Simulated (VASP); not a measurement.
# CsH (Fm-3m) in VASP: phonons with LDA

Aim: the phonons of CsH with LDA.

Everything below comes from runs of VASP 6.6.1. Logs are shortened: lines on timing, memory, paths and dates and some standing lists are left out, and cuts for length are marked.

**1. The crystal as given**

The structure is cubic, space group Fm-3m (No. 225). The conventional cell has a = 6.097 Å, b = 6.097 Å, c = 6.097 Å, α = 90.00°, β = 90.00°, γ = 90.00°. Around Cs (site symmetry m-3m) lie 6 H at 3.05 Å. H (site symmetry m-3m) is surrounded by 6 Cs at 3.05 Å.

**2. Phonons, LDA**

The input, INCAR:

```
  ALGO = Normal
  EDIFF = 1E-8
  ENCUT = 520
  GGA = CA
  IBRION = 8
  ISIF = 2
  ISMEAR = 0
  LASPH = True
  LCHARG = False
  LREAL = False
  LWAVE = False
  NELM = 60
  NSW = 1
  PREC = Accurate
  SIGMA = 0.01
```

The input, KPOINTS:

```
k-points
0
Gamma
  8 8 8
```

The input, POSCAR:

```
CsH
1.0
    0.0000000000      3.0486175218      3.0486175218
    3.0486175218      0.0000000000      3.0486175218
    3.0486175218      3.0486175218      0.0000000000
Cs H
1 1
Direct
    0.0000000000      0.0000000000      0.0000000000
    0.5000000000      0.5000000000      0.5000000000
```

Potentials or basis: VASP PAW LDA potentials, release 64 (Cs_sv, H).

On the command line:

```
cat potpaw_LDA.64/Cs_sv/POTCAR potpaw_LDA.64/H/POTCAR > POTCAR
mpirun -np 1 vasp_std > vasp.out
```

OUTCAR:

```text
EDIFF = 1E-8
   ENCUT = 520
   GGA = CA
   IBRION = 8
   ISIF = 2
   ISMEAR = 0
   LASPH = True
   LREAL = False
   NELM = 60
   NSW = 1
   PREC = Accurate

 ion  position               nearest neighbor table
   1  0.000  0.000  0.000-
   2  0.500  0.500  0.500-

  LATTYP: Found a face centered cubic cell.
 ALAT       =     6.0972350436

  Lattice vectors:

 A1 = (   0.0000000000,   3.0486175218,   3.0486175218)
 A2 = (   3.0486175218,   0.0000000000,   3.0486175218)
 A3 = (   3.0486175218,   3.0486175218,   0.0000000000)

Analysis of symmetry for initial positions (statically):
=====================================================================
 Subroutine PRICEL returns:
 Original cell was already a primitive cell.

 Routine SETGRP: Setting up the symmetry group for a
 face centered cubic supercell.

 Subroutine GETGRP returns: Found 48 space group operations
 (whereof 48 operations were pure point group operations)
 out of a pool of 48 trial point group operations.

The static configuration has the point symmetry O_h .

Analysis of symmetry for dynamics (positions and initial velocities):
=====================================================================
 Subroutine PRICEL returns:
 Original cell was already a primitive cell.

 Routine SETGRP: Setting up the symmetry group for a
 face centered cubic supercell.

 Subroutine GETGRP returns: Found 48 space group operations
 (whereof 48 operations were pure point group operations)
 out of a pool of 48 trial point group operations.

The dynamic configuration has the point symmetry O_h .

 Subroutine INISYM returns: Found 48 space group operations
 (whereof 48 operations are pure point group operations),
 and found     1 'primitive' translations

----------------------------------------------------------------------------------------

                                     Primitive cell

  volume of cell :      56.6681

  direct lattice vectors                    reciprocal lattice vectors
     0.000000000  3.048617522  3.048617522    -0.164008767  0.164008767  0.164008767
     3.048617522  0.000000000  3.048617522     0.164008767 -0.164008767  0.164008767
     3.048617522  3.048617522  0.000000000     0.164008767  0.164008767 -0.164008767

  length of vectors
     4.311396246  4.311396246  4.311396246     0.284071517  0.284071517  0.284071517

  position of ions in fractional coordinates (direct lattice)
     0.000000000  0.000000000  0.000000000
     0.500000000  0.500000000  0.500000000

  ion indices of the primitive-cell ions
   primitive index   ion index
                 1           1
                 2           2

----------------------------------------------------------------------------------------

 KPOINTS: k-points

Automatic generation of k-mesh.
 Grid dimensions read from file:
 generate k-points for:    8    8    8

 Generating k-lattice:

  Cartesian coordinates                     Fractional coordinates (reciprocal lattice)
    -0.020501096  0.020501096  0.020501096     0.125000000  0.000000000  0.000000000
     0.020501096 -0.020501096  0.020501096     0.000000000  0.125000000  0.000000000
     0.020501096  0.020501096 -0.020501096     0.000000000  0.000000000  0.125000000

  Length of vectors
     0.035508940  0.035508940  0.035508940

  Shift w.r.t. Gamma in fractional coordinates (k-lattice)
     0.000000000  0.000000000  0.000000000

 Subroutine IBZKPT returns following result:
 ===========================================
[... 73 lines left out ...]
   GGA     = CA    functional components
   LHFCALC =     F    Hartree Fock is set to
   AEXX    =    0.0000 exact exchange contribution
   IVDW    =     0    specifies the selected vdW correction
   LEPSILON=     F    determine dielectric tensor
   LRPA    =     F    only Hartree local field effects (RPA)
 non-spin polarized calculation
 Gauss-broadening in eV      SIGMA  =   0.01
  energy-cutoff  :      520.00
  volume of cell :       56.67
 maximum number of plane-waves:      1540
   NGX = 17   NGY = 17   NGZ = 17

--------------------------------------- Ionic step        1  -------------------------------------------

 number of electron      10.0000001 magnetization

 Free energy of the ion-electron system (eV)
  ---------------------------------------------------
  ext. energy  EPLUGINS =         0.00000000
  ---------------------------------------------------
  free energy    TOTEN  =        -4.92332747 eV

  energy without entropy =       -4.92332747  energy(sigma->0) =       -4.92332747

 E-fermi :   0.8627     XC(G=0):  -8.0244

 val. band max:        0.7597629538   @ k =   0.5000   0.0000   0.0000
 cond. band min:       2.4826231325   @ k =   0.5000   0.0000   0.0000
 fundamental gap:      1.7228601788
 Fermi energy:         0.8626805215

 k-point     1 :       0.0000    0.0000    0.0000
  band No.  band energies     occupation
      1     -20.8125      2.00000
      2      -7.0894      2.00000
      3      -7.0894      2.00000
      4      -7.0894      2.00000
      5      -1.4214      2.00000
      6       5.6870      0.00000
      7       5.6870      0.00000
      8       5.6870      0.00000
      9       6.8820      0.00000
[... 265 lines left out ...]
 k-point    24 :      -0.3750    0.2500    0.1250
  band No.  band energies     occupation
      1     -20.6539      2.00000
      2      -8.1661      2.00000
      3      -7.5530      2.00000
      4      -7.3342      2.00000
      5       0.1763      2.00000
      6       3.4013      0.00000
      7       5.0323      0.00000
      8       5.9588      0.00000
      9       8.3392      0.00000

 [... further k-points ...]
[... 5 lines left out ...]
  --------------------------------------------------------------------------------------
  -------------------------------------------------------------------------------------
  Total        0.0209175      0.0209175      0.0209175      0.0000000     -0.0000000      0.0000000
  in kB        0.5913990      0.5913990      0.5913990      0.0000000     -0.0000000      0.0000000
  external PRESSURE =       0.5913990 kB  Pullay stress =       0.0000000 kB

 VOLUME and BASIS-vectors are now :
 -----------------------------------------------------------------------------
  energy-cutoff  :      520.00
  volume of cell :       56.67
      direct lattice vectors                 reciprocal lattice vectors
     0.000000000  3.048617522  3.048617522    -0.164008767  0.164008767  0.164008767
     3.048617522  0.000000000  3.048617522     0.164008767 -0.164008767  0.164008767
     3.048617522  3.048617522  0.000000000     0.164008767  0.164008767 -0.164008767

 POSITION                                       TOTAL-FORCE (eV/Angst)
 -----------------------------------------------------------------------------------
      0.00000      0.00000      0.00000         0.000000      0.000000      0.000000
      3.04862      3.04862      3.04862         0.000000      0.000000      0.000000
 -----------------------------------------------------------------------------------
    total drift:                                0.000000     -0.000000     -0.000000

  FREE ENERGIE OF THE ION-ELECTRON SYSTEM (eV)
  ---------------------------------------------------
  free  energy   TOTEN  =        -4.9233274684 eV

  energy  without entropy=       -4.9233274684  energy(sigma->0) =       -4.92332747

[... ionic steps 2 to 3 ...]

--------------------------------------- Ionic step        4  -------------------------------------------

------------------------ aborting loop because EDIFF is reached ----------------------------------------

[... ionic steps 5 to 6 ...]

--------------------------------------- Ionic step        7  -------------------------------------------

 Free energy of the ion-electron system (eV)
  ---------------------------------------------------
  ---------------------------------------------------
  free energy    TOTEN  =        -0.01618886 eV

  energy without entropy =       -0.01618886

------------------------ aborting loop because EDIFF is reached ----------------------------------------

 INTERNAL STRAIN TENSOR  FOR ION    2  DIRECTION 1   (eV/Angst):
 -----------------------------------------------------------------------------
     0.00722  0.00000  0.00000
     0.00000  0.00246  0.00000
     0.00000  0.00000  0.00246

 INTERNAL STRAIN TENSOR FOR ION    2 for displacements in x,y,z  (eV/Angst):
          X           Y           Z          XY          YZ          ZX
  --------------------------------------------------------------------------------
  x     0.00000     0.00000     0.00000     0.00000     0.00000     0.00000
  y     0.00000     0.00000     0.00000     0.00000     0.00000     0.00000
  z     0.00000     0.00000     0.00000     0.00000     0.00000     0.00000

 SECOND DERIVATIVES (NOT SYMMETRIZED)
 ------------------------------------
               1X          1Y          1Z          2X          2Y          2Z
  1X    -0.769681    0.000000    0.000000    0.769681    0.000000    0.000000
  1Y     0.000000   -0.769681    0.000000    0.000000    0.769681    0.000000
  1Z     0.000000    0.000000   -0.769681    0.000000    0.000000    0.769681
  2X     0.762593    0.000000    0.000000   -0.762593    0.000000    0.000000
  2Y     0.000000    0.762593    0.000000    0.000000   -0.762593    0.000000
  2Z     0.000000    0.000000    0.762593    0.000000    0.000000   -0.762593

 Eigenvectors and eigenvalues of the dynamical matrix
 ----------------------------------------------------

   1 f  =   13.703765 THz    86.103295 2PiTHz  457.108398 cm-1    56.674193 meV
             X         Y         Z           dx          dy          dz
      0.000000  0.000000  0.000000     0.000000    0.086818    0.000000
      3.048618  3.048618  3.048618     0.000000   -0.996224    0.000000
[... 21 lines left out ...]
   6 f/i=    0.005483 THz     0.034452 2PiTHz    0.182899 cm-1     0.022677 meV
             X         Y         Z           dx          dy          dz
      0.000000  0.000000  0.000000     0.000000    0.000000    0.996224
      3.048618  3.048618  3.048618     0.000000    0.000000    0.086818

--------------------------------------------------------------------------------------------------------

 ELASTIC MODULI CONTR FROM IONIC RELAXATION (kBar)
 Direction    XX          YY          ZZ          XY          YZ          ZX
 --------------------------------------------------------------------------------
 XX           0.0000      0.0000      0.0000      0.0000      0.0000      0.0000
 YY           0.0000      0.0000      0.0000      0.0000      0.0000      0.0000
 ZZ           0.0000      0.0000      0.0000      0.0000      0.0000      0.0000
 XY           0.0000      0.0000      0.0000      0.0000      0.0000      0.0000
 YZ           0.0000      0.0000      0.0000      0.0000      0.0000      0.0000
 ZX           0.0000      0.0000      0.0000      0.0000      0.0000      0.0000
 --------------------------------------------------------------------------------
```

Run time: 28 s. Hardware: 1 thread of Intel Xeon 6975P-C (Granite Rapids), shared host; peak memory 0.23 GiB.

What came out:

```
Highest phonon frequency at Γ, LO-TO splitting left out : 457 cm⁻¹
```

Phonon frequencies in cm⁻¹ (negative: imaginary):
```csv
q point,frequencies
"(0.000, 0.000, 0.000)",0 0 0 457 457 457
```

The run has no spin-orbit coupling, so splittings on Cs are missing.
